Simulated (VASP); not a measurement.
# SrCd (Pm-3m) in VASP: single point with PBEsol

Aim: the single point of SrCd with PBEsol.

All numbers are computed with VASP 6.6.1; they aren't measurements. Logs are shortened: lines on timing, memory, paths and dates and some standing lists are left out, and cuts for length are marked.

**1. The cell of the first run**

Symmetry: Pm-3m, No. 221, cubic system. The conventional cell has a = 3.980 Å, b = 3.980 Å, c = 3.980 Å, α = 90.00°, β = 90.00°, γ = 90.00°. Within 4.5 Å of Sr (site symmetry m-3m) lie 8 Cd at 3.45 Å and 6 Sr at 3.98 Å. Cd (site symmetry m-3m) has 8 Sr at 3.45 Å and 6 Cd at 3.98 Å within 4.5 Å.

**2. Single point, PBEsol**

INCAR

```
  PREC = Accurate
  ENCUT = 520
  EDIFF = 1E-7
  ISMEAR = -1
  SIGMA = 0.08
  LREAL = False
  LASPH = True
  NELM = 60
  ALGO = Normal
  ISIF = 2
  LWAVE = False
  LCHARG = False
  GGA = PS
  NBANDS = 18
```

KPOINTS

```
regular mesh
0
Gamma
  10 10 10
```

POSCAR

```
SrCd
1.0
    3.9804326178      0.0000000000      0.0000000000
    0.0000000000      3.9804326178      0.0000000000
    0.0000000000      0.0000000000      3.9804326178
Sr Cd
1 1
Direct
    0.5000000000      0.5000000000      0.5000000000
    0.0000000000      0.0000000000      0.0000000000
```

Potentials or basis: VASP PAW PBE potentials, release 64 (Sr_sv, Cd).

Command:

```console
$ cat potpaw_PBE.64/Sr_sv/POTCAR potpaw_PBE.64/Cd/POTCAR > POTCAR
$ mpirun -np 1 vasp_std > vasp.out
```

OUTCAR:

```text
PREC = Accurate
   ENCUT = 520
   EDIFF = 1E-7
   ISMEAR = -1
   LREAL = False
   LASPH = True
   NELM = 60
   ISIF = 2
   GGA = PS

 ion  position               nearest neighbor table
   1  0.500  0.500  0.500-   2 3.45   2 3.45   2 3.45   2 3.45   2 3.45   2 3.45   2 3.45   2 3.45

   2  0.000  0.000  0.000-   1 3.45   1 3.45   1 3.45   1 3.45   1 3.45   1 3.45   1 3.45   1 3.45

  LATTYP: Found a simple cubic cell.
 ALAT       =     3.9804326178

  Lattice vectors:

 A1 = (   3.9804326178,   0.0000000000,   0.0000000000)
 A2 = (   0.0000000000,   3.9804326178,   0.0000000000)
 A3 = (   0.0000000000,   0.0000000000,   3.9804326178)

Analysis of symmetry for initial positions (statically):
=====================================================================
 Subroutine PRICEL returns:
 Original cell was already a primitive cell.

 Routine SETGRP: Setting up the symmetry group for a
 simple cubic supercell.

 Subroutine GETGRP returns: Found 48 space group operations
 (whereof 48 operations were pure point group operations)
 out of a pool of 48 trial point group operations.

The static configuration has the point symmetry O_h .

Analysis of symmetry for dynamics (positions and initial velocities):
=====================================================================
 Subroutine PRICEL returns:
 Original cell was already a primitive cell.

 Routine SETGRP: Setting up the symmetry group for a
 simple cubic supercell.

 Subroutine GETGRP returns: Found 48 space group operations
 (whereof 48 operations were pure point group operations)
 out of a pool of 48 trial point group operations.

The dynamic configuration has the point symmetry O_h .

 Subroutine INISYM returns: Found 48 space group operations
 (whereof 48 operations are pure point group operations),
 and found     1 'primitive' translations

----------------------------------------------------------------------------------------

                                     Primitive cell

  volume of cell :      63.0654

  direct lattice vectors                    reciprocal lattice vectors
     3.980432618  0.000000000  0.000000000     0.251228973  0.000000000  0.000000000
     0.000000000  3.980432618  0.000000000     0.000000000  0.251228973  0.000000000
     0.000000000  0.000000000  3.980432618     0.000000000  0.000000000  0.251228973

  length of vectors
     3.980432618  3.980432618  3.980432618     0.251228973  0.251228973  0.251228973

  position of ions in fractional coordinates (direct lattice)
     0.500000000  0.500000000  0.500000000
     0.000000000  0.000000000  0.000000000

  ion indices of the primitive-cell ions
   primitive index   ion index
                 1           1
                 2           2

----------------------------------------------------------------------------------------

 KPOINTS: regular mesh

Automatic generation of k-mesh.
 Grid dimensions read from file:
 generate k-points for:   10   10   10

 Generating k-lattice:

  Cartesian coordinates                     Fractional coordinates (reciprocal lattice)
     0.025122897  0.000000000  0.000000000     0.100000000  0.000000000  0.000000000
     0.000000000  0.025122897  0.000000000     0.000000000  0.100000000  0.000000000
     0.000000000  0.000000000  0.025122897     0.000000000  0.000000000  0.100000000

  Length of vectors
     0.025122897  0.025122897  0.025122897

  Shift w.r.t. Gamma in fractional coordinates (k-lattice)
     0.000000000  0.000000000  0.000000000

 Subroutine IBZKPT returns following result:
 ===========================================

 Found     56 irreducible k-points:

 Following reciprocal coordinates:
            Coordinates               Weight
  0.000000  0.000000  0.000000      1.000000
  0.100000  0.000000  0.000000      6.000000
  0.200000  0.000000  0.000000      6.000000
  0.300000  0.000000  0.000000      6.000000
  0.400000  0.000000  0.000000      6.000000
  0.500000  0.000000  0.000000      3.000000
[... 16 lines left out ...]
  0.200000  0.100000  0.100000     24.000000
  0.300000  0.100000  0.100000     24.000000
 [... further k-points ...]
   k-points           NKPTS =     56   k-points in BZ     NKDIM =     56   number of bands    NBANDS=     18
   number of dos      NEDOS =    301   number of ions     NIONS =      2
   total plane-waves  NPLWV =  27000
   dimension x,y,z NGX =    30 NGY =   30 NGZ =   30
   dimension x,y,z NGXF=    60 NGYF=   60 NGZF=   60
   ions per type =               1   1
   NGX,Y,Z   is equivalent  to a cutoff of  12.53, 12.53, 12.53 a.u.
   NGXF,Y,Z  is equivalent  to a cutoff of  25.06, 25.06, 25.06 a.u.
 SYSTEM =  unknown system
   PREC   = accura    normal or accurate (medium, high low for compatibility)
   ISTART =      0    job   : 0-new  1-cont  2-samecut
   ICHARG =      2    charge: 1-file 2-atom 10-const
   ISPIN  =      1    spin polarized calculation?
   LNONCOLLINEAR =      F non collinear calculations
   LSORBIT =      F    spin-orbit coupling
   LASPH  =      T    aspherical Exc in radial PAW
   ENCUT  =  520.0 eV  38.22 Ry    6.18 a.u.   7.40  7.40  7.40*2*pi/ulx,y,z
   NELM   =     60;   NELMIN=  2; NELMDL= -5     # of ELM steps
   EDIFF  = 0.1E-06   stopping-criterion for ELM
   LREAL  =      F    real-space projection
   EDIFFG = 0.1E-05   stopping-criterion for IOM
   NSW    =      0    number of steps for IOM
   IBRION =     -1    ionic relax: 0-MD 1-quasi-New 2-CG
   NFREE  =      0    steps in history (QN), initial steepest desc. (CG)
   ISIF   =      2    stress and relaxation
   ISYM   =      2    0-nonsym 1-usesym 2-fastsym
   POTIM  = 0.5000    time-step for ionic-motion
   TEBEG  =    0.0;   TEEND  =   0.0 temperature during run
   PSTRESS=    0.0 pullay stress
   NELECT =      22.0000    total number of electrons
   NUPDOWN=      -1.0000    fix difference up-down
   EMIN   =  10.00;   EMAX   =-10.00  energy-range for DOS
   EFERMI =   0.00;   METHOD = LEGACY
   ISMEAR =    -1;   SIGMA  =   0.08  broadening in eV -4-tet -1-fermi 0-gaus
   EFERMI_NEDOS =   21; number of points for ismear=-14 and -15
   IALGO  =     38    algorithm
   IMIX   =      4    mixing-type and parameters
     AMIX     =   0.40;   BMIX     =  1.00
     AMIX_MAG =   1.60;   BMIX_MAG =  1.00
  volume/ion in A,a.u.               =      31.53       212.79
  Fermi-wavevector in a.u.,A,eV,Ry     =   1.152441  2.177798 18.070180  1.328121
  Thomas-Fermi vector in A             =   2.289092
   LORBIT       =      0    0 simple, 1 ext, 2 COOP (PROOUT), +10 PAW based schemes
   GGA     = PS    functional components
   LHFCALC =     F    Hartree Fock is set to
   AEXX    =    0.0000 exact exchange contribution
   IVDW    =     0    specifies the selected vdW correction
   LEPSILON=     F    determine dielectric tensor
   LRPA    =     F    only Hartree local field effects (RPA)
 non-spin polarized calculation
  energy-cutoff  :      520.00
  volume of cell :       63.07
 maximum number of plane-waves:      1743
 NGX is ok and might be reduce to    30
   NGX = 15   NGY = 15   NGZ = 15

 number of electron      22.0000006 magnetization

 Free energy of the ion-electron system (eV)
  ---------------------------------------------------
  ext. energy  EPLUGINS =         0.00000000
  ---------------------------------------------------
  free energy    TOTEN  =        -3.69816463 eV

  energy without entropy =       -3.67180525  energy(sigma->0) =       -3.68498494

 E-fermi :   2.2149     XC(G=0):  -9.3579

 val. band max:        2.1615385145   @ k =   0.3000   0.2000   0.2000
 cond. band min:       2.2149921326   @ k =   0.5000   0.3000   0.3000
 fundamental gap:      0.0534536181
 Fermi energy:         2.2149002235

 k-point     1 :       0.0000    0.0000    0.0000
  band No.  band energies     occupation
      1     -33.4099      2.00000
      2     -15.3682      2.00000
      3     -15.3682      2.00000
      4     -15.3682      2.00000
      5      -6.4017      2.00000
      6      -6.4017      2.00000
[... 10 lines left out ...]
     17       7.5354      0.00000
     18       7.5354      0.00000

 k-point     2 :       0.1000    0.0000    0.0000
  band No.  band energies     occupation
      1     -33.4086      2.00000
      2     -15.3928      2.00000
      3     -15.3665      2.00000
      4     -15.3665      2.00000
      5      -6.3989      2.00000
      6      -6.3843      2.00000
[... 10 lines left out ...]
     17       7.9621      0.00000
     18       7.9621      0.00000

 k-point     3 :       0.2000    0.0000    0.0000
  band No.  band energies     occupation
      1     -33.4053      2.00000
      2     -15.4564      2.00000
      3     -15.3619      2.00000
      4     -15.3619      2.00000
      5      -6.3914      2.00000
      6      -6.3387      2.00000
[... 10 lines left out ...]
     17       8.7507      0.00000
     18       8.7507      0.00000

 k-point     4 :       0.3000    0.0000    0.0000
  band No.  band energies     occupation
      1     -33.4012      2.00000
      2     -15.5333      2.00000
      3     -15.3562      2.00000
      4     -15.3562      2.00000
      5      -6.3822      2.00000
      6      -6.2827      2.00000
[... 375 lines left out ...]
      4     -15.3865      2.00000
      5      -6.3717      2.00000
      6      -6.3717      2.00000
[... 10 lines left out ...]
     17       7.9258      0.00000
     18       8.1835      0.00000

 k-point    23 :       0.2000    0.1000    0.1000
  band No.  band energies     occupation
      1     -33.4028      2.00000
      2     -15.4515      2.00000
      3     -15.3847      2.00000
      4     -15.3817      2.00000
      5      -6.3656      2.00000
      6      -6.3264      2.00000
[... 10 lines left out ...]
     17       8.5843      0.00000
     18       8.8024      0.00000

 k-point    24 :       0.3000    0.1000    0.1000
  band No.  band energies     occupation
      1     -33.3987      2.00000
      2     -15.5268      2.00000
      3     -15.3776      2.00000
      4     -15.3757      2.00000
      5      -6.3581      2.00000
      6      -6.2809      2.00000
[... 10 lines left out ...]
     17       9.0327      0.00000
     18       9.7024      0.00000

 [... further k-points ...]

------------------------ aborting loop because EDIFF is reached ----------------------------------------

  FORCE on cell =-STRESS in cart. coord.  units (eV):
  Direction    XX          YY          ZZ          XY          YZ          ZX
  --------------------------------------------------------------------------------------
  -------------------------------------------------------------------------------------
  Total        0.0306406      0.0306406      0.0306406      0.0000000      0.0000000      0.0000000
  in kB        0.7784244      0.7784244      0.7784244      0.0000000      0.0000000      0.0000000
  external PRESSURE =       0.7784244 kB  Pullay stress =       0.0000000 kB

 VOLUME and BASIS-vectors are now :
 -----------------------------------------------------------------------------
  energy-cutoff  :      520.00
  volume of cell :       63.07
      direct lattice vectors                 reciprocal lattice vectors
     3.980432618  0.000000000  0.000000000     0.251228973  0.000000000  0.000000000
     0.000000000  3.980432618  0.000000000     0.000000000  0.251228973  0.000000000
     0.000000000  0.000000000  3.980432618     0.000000000  0.000000000  0.251228973

 POSITION                                       TOTAL-FORCE (eV/Angst)
 -----------------------------------------------------------------------------------
      1.99022      1.99022      1.99022         0.000000      0.000000      0.000000
      0.00000      0.00000      0.00000         0.000000      0.000000      0.000000
 -----------------------------------------------------------------------------------
    total drift:                                0.000000      0.000000     -0.000000

  FREE ENERGIE OF THE ION-ELECTRON SYSTEM (eV)
  ---------------------------------------------------
  free  energy   TOTEN  =        -3.6981646307 eV

  energy  without entropy=       -3.6718052513  energy(sigma->0) =       -3.68498494
```

Run time: 92 s. Hardware: 1 thread of Intel Xeon 8259CL, shared host; peak memory 0.22 GiB.

Results:

```yaml
Free_energy: -3.6982 eV
Pressure: 0.1 GPa
Band_gap_on_the_k_mesh: zero (bands 11 and 12 overlap by 2.16 eV)
```

Caveat: the PAW data sets were made with another functional, which shifts forces and pressure a little.
